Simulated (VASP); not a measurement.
# CsO2 (I4/mmm) in VASP: single point with PBEsol

Aim: the single point of CsO2 with PBEsol.

Everything below comes from runs of VASP 6.6.1. Logs are shortened: lines on timing, memory, paths and dates and some standing lists are left out, and cuts for length are marked.

### Step 1. The cell of the first run

Symmetry: I4/mmm, No. 139, tetragonal system. Conventional cell: a = 4.477 Å, b = 4.477 Å, c = 7.350 Å, α = 90.00°, β = 90.00°, γ = 90.00°. Within 4.1 Å of Cs (site symmetry 4/mmm) lie 10 O at 3.08 to 3.22 Å. Within 1.6 Å of O (site symmetry 4mm) lie 1 O at 1.19 Å.

### Step 2. Single point, PBEsol

Contents of INCAR:

```
ALGO     = Normal         # electronic algorithm
EDIFF    = 1E-6           # SCF threshold, eV
ENCUT    = 600            # plane-wave cutoff, eV
GGA      = PS             # functional
GGA_COMPAT= F            
ISIF     = 2              # what is computed and relaxed
ISMEAR   = 0              # smearing method
LASPH    = T              # aspherical terms in the spheres
LCHARG   = F              # write CHGCAR
LREAL    = F              # projectors in reciprocal space
LWAVE    = F              # write WAVECAR
NBANDS   = 18             # bands
NELM     = 120            # most SCF steps
PREC     = Accurate       # precision mode
SIGMA    = 0.05           # smearing width, eV
```

Contents of KPOINTS:

```
k-points
0
Gamma
  12 12 12
```

Contents of POSCAR:

```
CsO2
1.0
   -2.2385000000      2.2385000000      3.6750000000
    2.2385000000     -2.2385000000      3.6750000000
    2.2385000000      2.2385000000     -3.6750000000
Cs O
1 2
Direct
    0.0000000000      0.0000000000      0.0000000000
    0.4189000000      0.4189000000      0.0000000000
    0.5811000000      0.5811000000      0.0000000000
```

Potentials or basis: VASP PAW PBE potentials, release 64 (Cs_sv, O).

Started as:

```console
cat potpaw_PBE.64/Cs_sv/POTCAR potpaw_PBE.64/O/POTCAR > POTCAR
mpirun -np 1 vasp_std > vasp.out
```

OUTCAR:

```text
EDIFF = 1E-6
   ENCUT = 600
   GGA = PS
   ISIF = 2
   ISMEAR = 0
   LASPH = T
   LREAL = F
   NELM = 120
   PREC = Accurate

 ion  position               nearest neighbor table
   1  0.000  0.000  0.000-
   2  0.419  0.419  0.000-   3 1.19
   3  0.581  0.581  0.000-   2 1.19

  LATTYP: Found a body centered tetragonal cell.
 ALAT       =     4.4770000000
 C/A-ratio  =     1.6417243690

  Lattice vectors:

 A1 = (  -2.2385000000,   2.2385000000,   3.6750000000)
 A2 = (   2.2385000000,  -2.2385000000,   3.6750000000)
 A3 = (   2.2385000000,   2.2385000000,  -3.6750000000)

Analysis of symmetry for initial positions (statically):
=====================================================================
 Subroutine PRICEL returns:
 Original cell was already a primitive cell.

 Routine SETGRP: Setting up the symmetry group for a
 body centered tetragonal supercell.

 Subroutine GETGRP returns: Found 16 space group operations
 (whereof 16 operations were pure point group operations)
 out of a pool of 16 trial point group operations.

The static configuration has the point symmetry D_4h.

Analysis of symmetry for dynamics (positions and initial velocities):
=====================================================================
 Subroutine PRICEL returns:
 Original cell was already a primitive cell.

 Routine SETGRP: Setting up the symmetry group for a
 body centered tetragonal supercell.

 Subroutine GETGRP returns: Found 16 space group operations
 (whereof 16 operations were pure point group operations)
 out of a pool of 16 trial point group operations.

The dynamic configuration has the point symmetry D_4h.

 Subroutine INISYM returns: Found 16 space group operations
 (whereof 16 operations are pure point group operations),
 and found     1 'primitive' translations

----------------------------------------------------------------------------------------

                                     Primitive cell

  volume of cell :      73.6600

  direct lattice vectors                    reciprocal lattice vectors
    -2.238500000  2.238500000  3.675000000     0.000000000  0.223363860  0.136054422
     2.238500000 -2.238500000  3.675000000     0.223363860  0.000000000  0.136054422
     2.238500000  2.238500000 -3.675000000     0.223363860  0.223363860  0.000000000

  length of vectors
     4.850504046  4.850504046  4.850504046     0.261538180  0.261538180  0.315884200

  position of ions in fractional coordinates (direct lattice)
     0.000000000  0.000000000  0.000000000
     0.418900000  0.418900000  0.000000000
     0.581100000  0.581100000  0.000000000

  ion indices of the primitive-cell ions
   primitive index   ion index
                 1           1
                 2           2
                 3           3

----------------------------------------------------------------------------------------

 KPOINTS: k-points

Automatic generation of k-mesh.
 Grid dimensions read from file:
 generate k-points for:   12   12   12

 Generating k-lattice:

  Cartesian coordinates                     Fractional coordinates (reciprocal lattice)
     0.000000000  0.018613655  0.011337868     0.083333333  0.000000000  0.000000000
     0.018613655  0.000000000  0.011337868     0.000000000  0.083333333  0.000000000
     0.018613655  0.018613655  0.000000000     0.000000000  0.000000000  0.083333333

  Length of vectors
     0.021794848  0.021794848  0.026323683

  Shift w.r.t. Gamma in fractional coordinates (k-lattice)
     0.000000000  0.000000000  0.000000000

 Subroutine IBZKPT returns following result:
 ===========================================

 Found    163 irreducible k-points:

 Following reciprocal coordinates:
            Coordinates               Weight
  0.000000  0.000000  0.000000      1.000000
  0.083333  0.000000 -0.000000      8.000000
  0.166667  0.000000  0.000000      8.000000
  0.250000 -0.000000  0.000000      8.000000
  0.333333  0.000000 -0.000000      8.000000
  0.416667  0.000000  0.000000      8.000000
[... 16 lines left out ...]
  0.500000  0.166667  0.000000     16.000000
 -0.416667  0.166667  0.000000     16.000000
 [... further k-points ...]
   k-points           NKPTS =    163   k-points in BZ     NKDIM =    163   number of bands    NBANDS=     18
   number of dos      NEDOS =    301   number of ions     NIONS =      3
   total plane-waves  NPLWV =  64000
   dimension x,y,z NGX =    40 NGY =   40 NGZ =   40
   dimension x,y,z NGXF=    80 NGYF=   80 NGZF=   80
   ions per type =               1   2
   NGX,Y,Z   is equivalent  to a cutoff of  13.71, 13.71, 13.71 a.u.
   NGXF,Y,Z  is equivalent  to a cutoff of  27.42, 27.42, 27.42 a.u.
 SYSTEM =  unknown system
   PREC   = accura    normal or accurate (medium, high low for compatibility)
   ISTART =      0    job   : 0-new  1-cont  2-samecut
   ICHARG =      2    charge: 1-file 2-atom 10-const
   ISPIN  =      1    spin polarized calculation?
   LNONCOLLINEAR =      F non collinear calculations
   LSORBIT =      F    spin-orbit coupling
   LASPH  =      T    aspherical Exc in radial PAW
   ENCUT  =  600.0 eV  44.10 Ry    6.64 a.u.   9.69  9.69  9.69*2*pi/ulx,y,z
   NELM   =    120;   NELMIN=  2; NELMDL= -5     # of ELM steps
   EDIFF  = 0.1E-05   stopping-criterion for ELM
   LREAL  =      F    real-space projection
   EDIFFG = 0.1E-04   stopping-criterion for IOM
   NSW    =      0    number of steps for IOM
   IBRION =     -1    ionic relax: 0-MD 1-quasi-New 2-CG
   NFREE  =      0    steps in history (QN), initial steepest desc. (CG)
   ISIF   =      2    stress and relaxation
   ISYM   =      2    0-nonsym 1-usesym 2-fastsym
   POTIM  = 0.5000    time-step for ionic-motion
   TEBEG  =    0.0;   TEEND  =   0.0 temperature during run
   PSTRESS=    0.0 pullay stress
   NELECT =      21.0000    total number of electrons
   NUPDOWN=      -1.0000    fix difference up-down
   EMIN   =  10.00;   EMAX   =-10.00  energy-range for DOS
   EFERMI =   0.00;   METHOD = LEGACY
   ISMEAR =     0;   SIGMA  =   0.05  broadening in eV -4-tet -1-fermi 0-gaus
   EFERMI_NEDOS =   21; number of points for ismear=-14 and -15
   IALGO  =     38    algorithm
   IMIX   =      4    mixing-type and parameters
     AMIX     =   0.40;   BMIX     =  1.00
     AMIX_MAG =   1.60;   BMIX_MAG =  1.00
  volume/ion in A,a.u.               =      24.55       165.69
  Fermi-wavevector in a.u.,A,eV,Ry     =   1.077467  2.036118 15.795489  1.160936
  Thomas-Fermi vector in A             =   2.213380
   LORBIT       =      0    0 simple, 1 ext, 2 COOP (PROOUT), +10 PAW based schemes
   GGA     = PS    functional components
   LHFCALC =     F    Hartree Fock is set to
   AEXX    =    0.0000 exact exchange contribution
   IVDW    =     0    specifies the selected vdW correction
   LEPSILON=     F    determine dielectric tensor
   LRPA    =     F    only Hartree local field effects (RPA)
 non-spin polarized calculation
 Gauss-broadening in eV      SIGMA  =   0.05
  energy-cutoff  :      600.00
  volume of cell :       73.66
 maximum number of plane-waves:      2484
   NGX = 19   NGY = 19   NGZ = 19

 number of electron      20.9999999 magnetization

 Free energy of the ion-electron system (eV)
  ---------------------------------------------------
  ext. energy  EPLUGINS =         0.00000000
  ---------------------------------------------------
  free energy    TOTEN  =       -13.17369035 eV

  energy without entropy =      -13.16046415  energy(sigma->0) =      -13.16707725

 E-fermi :   1.3529     XC(G=0):  -8.1876

 val. band max:        1.3513485121   @ k =  -0.1667   0.5000   0.0833
 cond. band min:       1.3529612798   @ k =  -0.3333  -0.3333   0.1667
 fundamental gap:      0.0016127676
 Fermi energy:         1.3528754431

 k-point     1 :       0.0000    0.0000    0.0000
  band No.  band energies     occupation
      1     -25.6380      2.00000
      2     -20.2946      2.00000
      3     -12.3936      2.00000
      4      -7.2713      2.00000
      5      -7.2713      2.00000
      6      -6.8609      2.00000
[... 10 lines left out ...]
     17       7.8369      0.00000
     18       9.4912      0.00000

 k-point     2 :       0.0833    0.0000   -0.0000
  band No.  band energies     occupation
      1     -25.6370      2.00000
      2     -20.2936      2.00000
      3     -12.3958      2.00000
      4      -7.2898      2.00000
      5      -7.2547      2.00000
      6      -6.9608      2.00000
[... 10 lines left out ...]
     17       7.8883      0.00000
     18       9.8316      0.00000

 k-point     3 :       0.1667    0.0000    0.0000
  band No.  band energies     occupation
      1     -25.6344      2.00000
      2     -20.2909      2.00000
      3     -12.4020      2.00000
      4      -7.3747      2.00000
      5      -7.2061      2.00000
      6      -7.0846      2.00000
[... 10 lines left out ...]
     17       8.0644      0.00000
     18      10.6061      0.00000

 k-point     4 :       0.2500   -0.0000    0.0000
  band No.  band energies     occupation
      1     -25.6308      2.00000
      2     -20.2873      2.00000
      3     -12.4105      2.00000
      4      -7.5297      2.00000
      5      -7.1305      2.00000
      6      -7.1244      2.00000
[... 10 lines left out ...]
     17       8.3548      0.00000
     18      11.4213      0.00000

 k-point     5 :       0.3333    0.0000   -0.0000
  band No.  band energies     occupation
      1     -25.6272      2.00000
      2     -20.2835      2.00000
      3     -12.4190      2.00000
      4      -7.6787      2.00000
      5      -7.1241      2.00000
      6      -7.0390      2.00000
[... 10 lines left out ...]
     17       8.7062      0.00000
     18      11.2522      0.00000

 k-point     6 :       0.4167    0.0000    0.0000
  band No.  band energies     occupation
      1     -25.6246      2.00000
      2     -20.2808      2.00000
      3     -12.4252      2.00000
      4      -7.7790      2.00000
      5      -7.1141      2.00000
      6      -6.9552      2.00000
[... 10 lines left out ...]
     17       9.0249      0.00000
     18      10.8245      0.00000

 k-point     7 :       0.5000   -0.0000    0.0000
  band No.  band energies     occupation
      1     -25.6236      2.00000
      2     -20.2798      2.00000
      3     -12.4275      2.00000
      4      -7.8140      2.00000
      5      -7.1090      2.00000
      6      -6.9189      2.00000
[... 10 lines left out ...]
     17       9.1627      0.00000
     18      10.8263      0.00000

 k-point     8 :       0.0833    0.0833   -0.0000
  band No.  band energies     occupation
      1     -25.6358      2.00000
      2     -20.2920      2.00000
      3     -12.3981      2.00000
      4      -7.3254      2.00000
      5      -7.2836      2.00000
      6      -7.0915      2.00000
[... 10 lines left out ...]
     17       7.9736      0.00000
     18      10.2479      0.00000
[... 229 lines left out ...]
     17       8.4707      0.00000
     18      11.8042      0.00000

 k-point    20 :       0.2500    0.1667    0.0000
  band No.  band energies     occupation
      1     -25.6272      2.00000
      2     -20.2791      2.00000
      3     -12.4202      2.00000
      4      -7.6747      2.00000
      5      -7.5153      2.00000
      6      -7.0011      2.00000
[... 10 lines left out ...]
     17       8.8304      0.00000
     18      11.2973      0.00000

 k-point    21 :       0.3333    0.1667   -0.0000
  band No.  band energies     occupation
      1     -25.6245      2.00000
      2     -20.2744      2.00000
      3     -12.4295      2.00000
      4      -7.7673      2.00000
      5      -7.4907      2.00000
      6      -7.0487      2.00000
[... 10 lines left out ...]
     17       9.0980      0.00000
     18      10.8339      0.00000

 k-point    22 :       0.4167    0.1667    0.0000
  band No.  band energies     occupation
      1     -25.6229      2.00000
      2     -20.2714      2.00000
      3     -12.4362      2.00000
      4      -7.8011      2.00000
      5      -7.4160      2.00000
      6      -7.1382      2.00000
[... 10 lines left out ...]
     17       9.3122      0.00000
     18      10.5821      0.00000

 k-point    23 :       0.5000    0.1667    0.0000
  band No.  band energies     occupation
      1     -25.6228      2.00000
      2     -20.2711      2.00000
      3     -12.4385      2.00000
      4      -7.7696      2.00000
      5      -7.3095      2.00000
      6      -7.2166      2.00000
[... 10 lines left out ...]
     17       9.4195      0.00000
     18      10.6006      0.00000

 k-point    24 :      -0.4167    0.1667    0.0000
  band No.  band energies     occupation
      1     -25.6243      2.00000
      2     -20.2735      2.00000
      3     -12.4359      2.00000
      4      -7.6792      2.00000
      5      -7.3021      2.00000
      6      -7.1391      2.00000
[... 10 lines left out ...]
     17       8.8618      0.00000
     18      11.0735      0.00000

 [... further k-points ...]

------------------------ aborting loop because EDIFF is reached ----------------------------------------

  FORCE on cell =-STRESS in cart. coord.  units (eV):
  Direction    XX          YY          ZZ          XY          YZ          ZX
  --------------------------------------------------------------------------------------
  -------------------------------------------------------------------------------------
  Total       -0.8266471     -0.8266471     10.7125521      0.0000000     -0.0000000      0.0000000
  in kB      -17.9803928    -17.9803928    233.0086243      0.0000000     -0.0000000      0.0000000
  external PRESSURE =      65.6826129 kB  Pullay stress =       0.0000000 kB

 VOLUME and BASIS-vectors are now :
 -----------------------------------------------------------------------------
  energy-cutoff  :      600.00
  volume of cell :       73.66
      direct lattice vectors                 reciprocal lattice vectors
    -2.238500000  2.238500000  3.675000000     0.000000000  0.223363860  0.136054422
     2.238500000 -2.238500000  3.675000000     0.223363860  0.000000000  0.136054422
     2.238500000  2.238500000 -3.675000000     0.223363860  0.223363860  0.000000000

 POSITION                                       TOTAL-FORCE (eV/Angst)
 -----------------------------------------------------------------------------------
      0.00000      0.00000      0.00000        -0.000000     -0.000000      0.000000
      0.00000      0.00000      3.07892        -0.000000     -0.000000    -10.188965
      0.00000      0.00000      4.27108         0.000000      0.000000     10.188965
 -----------------------------------------------------------------------------------
    total drift:                               -0.000000     -0.000000      0.000000

  FREE ENERGIE OF THE ION-ELECTRON SYSTEM (eV)
  ---------------------------------------------------
  free  energy   TOTEN  =       -13.1736903485 eV

  energy  without entropy=      -13.1604641488  energy(sigma->0) =      -13.16707725
```

Wall time 7 min (1 thread of Intel Xeon (Emerald Rapids), shared host); peak memory 0.4 GiB.

Results:

| Property | Result |
| --- | --- |
| Free energy | -13.1737 eV |
| Pressure | 6.6 GPa |
| Largest force | 10.189 eV/Å |
| Band gap on the k mesh | zero (an odd number of electrons rules out a gap without spin polarisation) |

Forces on the atoms (eV/Å):
```
Cs    0.000   0.000   0.000
O     0.000   0.000 -10.189
O     0.000   0.000  10.189
```

Caveat: the standard files for N, O and F lose accuracy on very short bonds; the stress differs along the axes, from -2 to 23 GPa; the PAW data sets were made with another functional, which shifts forces and pressure a little; spin-orbit coupling is left out, which moves the levels of the heavy elements; an odd number of electrons without spin polarisation forces a metal; a magnetic or distorted state may lie lower.
